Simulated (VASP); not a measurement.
# TeH2O4 (Pc) in VASP: electric field gradients with r2SCAN

Aim: the electric field gradients of TeH2O4 with r2SCAN.

Everything below comes from runs of VASP 6.6.1. Logs are shortened: lines on timing, memory, paths and dates and some standing lists are left out, and cuts for length are marked.

## (1) The cell of the first run

The structure is monoclinic, space group Pc (No. 7). Conventional cell: a = 5.949 Å, b = 4.970 Å, c = 5.266 Å, α = 90.00°, β = 112.28°, γ = 90.00°. Within 2.6 Å of Te (site symmetry 1) lie 6 O at 1.95 to 1.96 Å and 2 H at 2.46 to 2.47 Å. H (site symmetry 1) has 1 O at 0.99 Å within 1.3 Å. H (site symmetry 1) has 1 O at 0.99 Å within 1.3 Å. O (site symmetry 1) has 1 H at 0.99 Å within 1.3 Å. Within 1.3 Å of O (site symmetry 1) lie 1 H at 0.99 Å. O (site symmetry 1) has 2 Te at 1.95 to 1.96 Å and 10 O at 2.65 to 3.11 Å and 4 H at 2.76 to 3.14 Å within 3.2 Å. Within 2.6 Å of O (site symmetry 1) lie 2 Te at 1.95 to 1.96 Å and 1 O at 2.59 Å.

## (2) Electric field gradients, r2SCAN

Contents of POSCAR:

```
TeH2O4
1.0
    5.9490084028      0.0000000000      0.0000000000
    0.0000000000      4.9704060000      0.0000000000
   -1.9962405875      0.0000000000      4.8725934735
Te H O
2 4 8
Direct
    0.0019940000      0.2505410000      0.4749060000
    0.0019940000      0.7494590000      0.9749060000
    0.6208410000      0.0733390000      0.4949190000
    0.3808090000      0.5144650000      0.2480690000
    0.3808090000      0.4855350000      0.7480690000
    0.6208410000      0.9266610000      0.9949190000
    0.6692600000      0.1187810000      0.3394020000
    0.3321240000      0.6161220000      0.0736420000
    0.3321240000      0.3838780000      0.5736420000
    0.6692600000      0.8812190000      0.8394020000
    0.1119920000      0.9376910000      0.3256560000
    0.8949060000      0.4320380000      0.1211460000
    0.8949060000      0.5679620000      0.6211460000
    0.1119920000      0.0623090000      0.8256560000
```

Contents of INCAR.step1:

```
PREC = Accurate
ENCUT = 520
ISMEAR = -1
SIGMA = 0.02
LREAL = False
LASPH = True
NELM = 100
NBANDS = 45
GGA = PE
ALGO = Normal
EDIFF = 1E-4
LWAVE = True
LCHARG = False
```

Contents of INCAR.step2:

```
PREC = Accurate
ENCUT = 520
EDIFF = 1E-8
ISMEAR = -1
SIGMA = 0.02
LREAL = False
LASPH = True
NELM = 100
ALGO = Normal
ISIF = 2
LWAVE = False
LCHARG = False
METAGGA = R2SCAN
LMIXTAU = True
LEFG = True
NBANDS = 45
ISTART = 1
```

Contents of KPOINTS:

```
regular mesh
0
Gamma
  4 5 5
```

Potentials or basis: VASP PAW PBE potentials, release 64 (Te, H, O).

The run is started by

```
$ cat potpaw_PBE.64/Te/POTCAR potpaw_PBE.64/H/POTCAR potpaw_PBE.64/O/POTCAR > POTCAR
$ cp INCAR.step1 INCAR
$ mpirun -np 1 vasp_std > vasp.out
$ cp INCAR.step2 INCAR
$ mpirun -np 1 vasp_std > vasp.out
```

OUTCAR:

```text
PREC = Accurate
   ENCUT = 520
   EDIFF = 1E-8
   ISMEAR = -1
   LREAL = False
   LASPH = True
   NELM = 100
   ISIF = 2
   METAGGA = R2SCAN
   ISTART = 1

 ion  position               nearest neighbor table
   1  0.002  0.251  0.475-   7 1.95  12 1.95   9 1.95  14 1.95  11 1.96  13 1.96   2 3.62   2 3.62
                             2 3.62   2 3.62
   2  0.002  0.749  0.975-  10 1.95  13 1.95   8 1.95  11 1.95  14 1.96  12 1.96   1 3.62   1 3.62
                             1 3.62   1 3.62
   3  0.621  0.073  0.495-   7 0.99
   4  0.381  0.514  0.248-   8 0.99
   5  0.381  0.486  0.748-   9 0.99
   6  0.621  0.927  0.995-  10 0.99
   7  0.669  0.119  0.339-   3 0.99   1 1.95
   8  0.332  0.616  0.074-   4 0.99   2 1.95
   9  0.332  0.384  0.574-   5 0.99   1 1.95
  10  0.669  0.881  0.839-   6 0.99   2 1.95
  11  0.112  0.938  0.326-   2 1.95   1 1.96
  12  0.895  0.432  0.121-   1 1.95   2 1.96
  13  0.895  0.568  0.621-   2 1.95   1 1.96
  14  0.112  0.062  0.826-   1 1.95   2 1.96

  LATTYP: Found a simple monoclinic cell.
 ALAT       =     5.2656570000
 B/A-ratio  =     0.9439289342
 C/A-ratio  =     1.1297751454
 COS(beta)  =    -0.3791057009

  Lattice vectors:

 A1 = (  -1.9962405875,   0.0000000000,   4.8725934735)
 A2 = (   0.0000000000,  -4.9704060000,   0.0000000000)
 A3 = (   5.9490084028,   0.0000000000,   0.0000000000)

Analysis of symmetry for initial positions (statically):
=====================================================================
 Subroutine PRICEL returns:
 Original cell was already a primitive cell.

 Routine SETGRP: Setting up the symmetry group for a
 simple monoclinic supercell.

 Subroutine GETGRP returns: Found  2 space group operations
 (whereof  1 operations were pure point group operations)
 out of a pool of  4 trial point group operations.

The static configuration has the point symmetry C_1 .
 The point group associated with its full space group is C_1h.

Analysis of symmetry for dynamics (positions and initial velocities):
=====================================================================
 Subroutine PRICEL returns:
 Original cell was already a primitive cell.

 Routine SETGRP: Setting up the symmetry group for a
 simple monoclinic supercell.

 Subroutine GETGRP returns: Found  2 space group operations
 (whereof  1 operations were pure point group operations)
 out of a pool of  4 trial point group operations.

The dynamic configuration has the point symmetry C_1 .
 The point group associated with its full space group is C_1h.

 Subroutine INISYM returns: Found  2 space group operations
 (whereof  1 operations are pure point group operations),
 and found     1 'primitive' translations

----------------------------------------------------------------------------------------

                                     Primitive cell

  volume of cell :     144.0777

  direct lattice vectors                    reciprocal lattice vectors
     5.949008403  0.000000000  0.000000000     0.168095241  0.000000000  0.068866517
     0.000000000  4.970406000  0.000000000     0.000000000  0.201190808  0.000000000
    -1.996240587  0.000000000  4.872593474     0.000000000  0.000000000  0.205229516

  length of vectors
     5.949008403  4.970406000  5.265657000     0.181655188  0.201190808  0.205229516

  position of ions in fractional coordinates (direct lattice)
     0.001994000  0.250541000  0.474906000
     0.001994000  0.749459000  0.974906000
     0.620841000  0.073339000  0.494919000
     0.380809000  0.514465000  0.248069000
     0.380809000  0.485535000  0.748069000
     0.620841000  0.926661000  0.994919000
     0.669260000  0.118781000  0.339402000
     0.332124000  0.616122000  0.073642000
     0.332124000  0.383878000  0.573642000
     0.669260000  0.881219000  0.839402000
     0.111992000  0.937691000  0.325656000
     0.894906000  0.432038000  0.121146000
     0.894906000  0.567962000  0.621146000
     0.111992000  0.062309000  0.825656000

  ion indices of the primitive-cell ions
   primitive index   ion index
                 1           1
                 2           2
                 3           3
                 4           4
                 5           5
                 6           6
                 7           7
                 8           8
                 9           9
                10          10
                11          11
                12          12
[... 82 lines left out ...]
   POTIM  = 0.5000    time-step for ionic-motion
   TEBEG  =    0.0;   TEEND  =   0.0 temperature during run
   PSTRESS=    0.0 pullay stress
   NELECT =      64.0000    total number of electrons
   NUPDOWN=      -1.0000    fix difference up-down
   EMIN   =  10.00;   EMAX   =-10.00  energy-range for DOS
   EFERMI =   0.00;   METHOD = LEGACY
   ISMEAR =    -1;   SIGMA  =   0.02  broadening in eV -4-tet -1-fermi 0-gaus
   EFERMI_NEDOS =   21; number of points for ismear=-14 and -15
   IALGO  =     38    algorithm
   IMIX   =      4    mixing-type and parameters
     AMIX     =   0.40;   BMIX     =  1.00
     AMIX_MAG =   1.60;   BMIX_MAG =  1.00
  volume/ion in A,a.u.               =      10.29        69.45
  Fermi-wavevector in a.u.,A,eV,Ry     =   1.249116  2.360486 21.229029  1.560290
  Thomas-Fermi vector in A             =   2.383171
   LORBIT       =      0    0 simple, 1 ext, 2 COOP (PROOUT), +10 PAW based schemes
   METAGGA = R2SCAN    functional components
   LHFCALC =     F    Hartree Fock is set to
   AEXX    =    0.0000 exact exchange contribution
   IVDW    =     0    specifies the selected vdW correction
   LEPSILON=     F    determine dielectric tensor
   LRPA    =     F    only Hartree local field effects (RPA)
 non-spin polarized calculation
  energy-cutoff  :      520.00
  volume of cell :      144.08
 maximum number of plane-waves:      3900
 NGX is ok and might be reduce to    48
   NGX = 23   NGY = 19   NGZ = 19

 number of electron      63.9999994 magnetization

 Free energy of the ion-electron system (eV)
  ---------------------------------------------------
  ext. energy  EPLUGINS =         0.00000000
  ---------------------------------------------------
  free energy    TOTEN  =      -126.49049152 eV

  energy without entropy =     -126.49049152  energy(sigma->0) =     -126.49049152

 E-fermi :   2.0180     XC(G=0): -10.2297

 val. band max:        1.5429008185   @ k =   0.0000   0.0000   0.0000
 cond. band min:       3.7538072917   @ k =   0.0000   0.0000   0.0000
 fundamental gap:      2.2109064732
 Fermi energy:         2.0179632563

 k-point     1 :       0.0000    0.0000    0.0000
  band No.  band energies     occupation
      1     -19.7200      2.00000
      2     -17.9161      2.00000
      3     -17.7629      2.00000
      4     -17.5205      2.00000
      5     -17.1812      2.00000
      6     -17.1064      2.00000
[... 1117 lines left out ...]
     43      13.2646      0.00000
     44      13.8132      0.00000

 [... further k-points ...]

 [bands above 44 left out]

------------------------ aborting loop because EDIFF is reached ----------------------------------------

  FORCE on cell =-STRESS in cart. coord.  units (eV):
  Direction    XX          YY          ZZ          XY          YZ          ZX
  --------------------------------------------------------------------------------------
  -------------------------------------------------------------------------------------
  Total       -6.2291051     -6.1286591     -6.4720142      0.0000000      0.0000000     -0.0405827
  in kB      -69.2691114    -68.1521285    -71.9703173      0.0000000      0.0000000     -0.4512896
  external PRESSURE =     -69.7971858 kB  Pullay stress =       0.0000000 kB

 VOLUME and BASIS-vectors are now :
 -----------------------------------------------------------------------------
  energy-cutoff  :      520.00
  volume of cell :      144.08
      direct lattice vectors                 reciprocal lattice vectors
     5.949008403  0.000000000  0.000000000     0.168095241  0.000000000  0.068866517
     0.000000000  4.970406000  0.000000000     0.000000000  0.201190808  0.000000000
    -1.996240587  0.000000000  4.872593474     0.000000000  0.000000000  0.205229516

 POSITION                                       TOTAL-FORCE (eV/Angst)
 -----------------------------------------------------------------------------------
     -0.93616      1.24529      2.31402         0.037667      0.004478     -0.050245
     -1.93428      3.72512      4.75032         0.037667     -0.004478     -0.050245
      2.70541      0.36452      2.41154         0.211113      0.012545     -0.261211
      1.77023      2.55710      1.20874         0.023191      0.186600     -0.251478
      0.77211      2.41331      3.64504         0.023191     -0.186600     -0.251478
      1.70729      4.60588      4.84784         0.211113     -0.012545     -0.261211
      3.30391      0.59039      1.65377         0.380052      0.085874      0.486951
      1.82880      3.06238      0.35883        -0.616781      0.031405      0.058217
      0.83068      1.90803      2.79512        -0.616781     -0.031405      0.058217
      2.30579      4.38002      4.09006         0.380052     -0.085874      0.486951
      0.01615      4.66070      1.58679        -0.297267      0.162761     -0.325291
      5.08197      2.14740      0.59030         0.262025      0.202753      0.343057
      4.08385      2.82300      3.02659         0.262025     -0.202753      0.343057
     -0.98197      0.30970      4.02309        -0.297267     -0.162761     -0.325291
 -----------------------------------------------------------------------------------
    total drift:                                0.000054     -0.000000      0.000031

  FREE ENERGIE OF THE ION-ELECTRON SYSTEM (eV)
  ---------------------------------------------------
  free  energy   TOTEN  =      -126.4904915247 eV

  energy  without entropy=     -126.4904915247  energy(sigma->0) =     -126.49049152

 Electric field gradients (V/A^2)
---------------------------------------------------------------------
 ion       V_xx      V_yy      V_zz      V_xy      V_xz      V_yz
---------------------------------------------------------------------
   1     -49.705    14.946    34.758   -72.886   -23.218    -3.804
   2     -49.705    14.946    34.758    72.886   -23.218     3.804
   3       2.974   -15.860    12.886     8.190   -22.132    -8.239
   4     -14.759    -4.775    19.534     0.512    -1.926   -23.318
   5     -14.759    -4.775    19.534    -0.512    -1.926    23.318
   6       2.974   -15.860    12.886    -8.190   -22.132     8.239
   7      95.566  -114.358    18.792    91.894   -10.540     2.888
   8      60.693   -75.061    14.368   -67.478    23.112   -98.465
   9      60.693   -75.061    14.368    67.478    23.112    98.465
  10      95.566  -114.358    18.792   -91.894   -10.540    -2.888
  11     -71.218    25.391    45.827   -77.488    -8.746   106.120
  12     -75.724    28.614    47.110    78.060   -13.362  -100.513
  13     -75.724    28.614    47.110   -78.060   -13.362   100.513
  14     -71.218    25.391    45.827    77.488    -8.746  -106.120
---------------------------------------------------------------------

 Electric field gradients after diagonalization (V/A^2)
 (convention: |V_zz| > |V_xx| > |V_yy|)
----------------------------------------------------------------------
 ion       V_xx      V_yy      V_zz     asymmetry (V_yy - V_xx)/ V_zz
----------------------------------------------------------------------
   1      65.562    34.992  -100.554       0.304
   2      65.562    34.992  -100.554       0.304
   3     -18.923   -14.401    33.324       0.136
   4     -18.991   -14.759    33.750       0.125
   5     -18.991   -14.759    33.750       0.125
   6     -18.923   -14.401    33.324       0.136
   7     130.809    18.337  -149.146       0.754
   8     129.083    19.413  -148.495       0.739
   9     129.083    19.413  -148.495       0.739
  10     130.809    18.337  -149.146       0.754
  11    -129.305   -28.680   157.985       0.637
  12    -127.281   -29.153   156.434       0.627
  13    -127.281   -29.153   156.434       0.627
  14    -129.305   -28.680   157.985       0.637
----------------------------------------------------------------------

           NMR quadrupolar parameters

 Cq : quadrupolar parameter    Cq=e*Q*V_zz/h
 eta: asymmetry parameters     (V_yy - V_xx)/ V_zz
 Q  : nuclear electric quadrupole moment in mb (millibarn)
----------------------------------------------------------------------
 ion       Cq(MHz)       eta       Q (mb)
----------------------------------------------------------------------
   1      -0.243       0.304       1.000
   2      -0.243       0.304       1.000
   3       0.081       0.136       1.000
   4       0.082       0.125       1.000
   5       0.082       0.125       1.000
   6       0.081       0.136       1.000
   7      -0.361       0.754       1.000
   8      -0.359       0.739       1.000
   9      -0.359       0.739       1.000
  10      -0.361       0.754       1.000
  11       0.382       0.637       1.000
  12       0.378       0.627       1.000
  13       0.378       0.627       1.000
  14       0.382       0.637       1.000
----------------------------------------------------------------------
```

Wall time 14 min (1 thread of Intel Xeon Platinum 8259CL at 2.50GHz (Skylake/Cascade Lake), shared host); peak memory 0.39 GiB.

What came out:

```yaml
Free_energy: -126.4905 eV
Pressure: -7.0 GPa
Largest_force: 0.624 eV/Å
Band_gap_on_the_k_mesh: 2.21 eV
Largest_electric_field_gradient_by_atom: Te -100.6; H +33.3, +33.8 (each value once); O -149.1, -148.5, +158.0, +156.4 (each value once) V/Å²
```

Forces on the atoms (eV/Å):
```
Te   0.038  0.004 -0.050
Te   0.038 -0.004 -0.050
H    0.211  0.013 -0.261
H    0.023  0.187 -0.251
H    0.023 -0.187 -0.251
H    0.211 -0.013 -0.261
O    0.380  0.086  0.487
O   -0.617  0.031  0.058
O   -0.617 -0.031  0.058
O    0.380 -0.086  0.487
O   -0.297  0.163 -0.325
O    0.262  0.203  0.343
O    0.262 -0.203  0.343
O   -0.297 -0.163 -0.325
```

Stress tensor (GPa, compression positive):
```
-6.93  0.00 -0.05
 0.00 -6.82  0.00
-0.05  0.00 -7.20
```

Levels at points of the mesh, in eV from the valence-band top:
```csv
k point,band 29,band 30,band 31,band 32,band 33,band 34,band 35,band 36
"(0.00, 0.00, 0.00)",-0.80,-0.60,-0.52,0.00,2.21,5.91,6.89,7.12
"(0.50, 0.00, 0.00)",-0.83,-0.73,-0.51,-0.15,2.81,6.02,7.04,7.13
```

Electric field gradients, principal values (V/Å²):
```
atom    least    middle  greatest (by size)
1 Te   34.992    65.562            -100.554
2 Te   34.992    65.562            -100.554
 3 H  -14.401   -18.923              33.324
 4 H  -14.759   -18.991              33.750
 5 H  -14.759   -18.991              33.750
 6 H  -14.401   -18.923              33.324
 7 O   18.337   130.809            -149.146
 8 O   19.413   129.083            -148.495
 9 O   19.413   129.083            -148.495
10 O   18.337   130.809            -149.146
11 O  -28.680  -129.305             157.985
12 O  -29.153  -127.281             156.434
13 O  -29.153  -127.281             156.434
14 O  -28.680  -129.305             157.985
```

Caveat: the cell stands under tension; without QUAD_EFG the Cq values of the log hold for a quadrupole moment of 1 mb, not for the nuclei; the PAW data sets were made with another functional, which shifts forces and pressure a little; spin-orbit coupling is left out, which moves the levels of the heavy elements. A k mesh can miss the band edges.
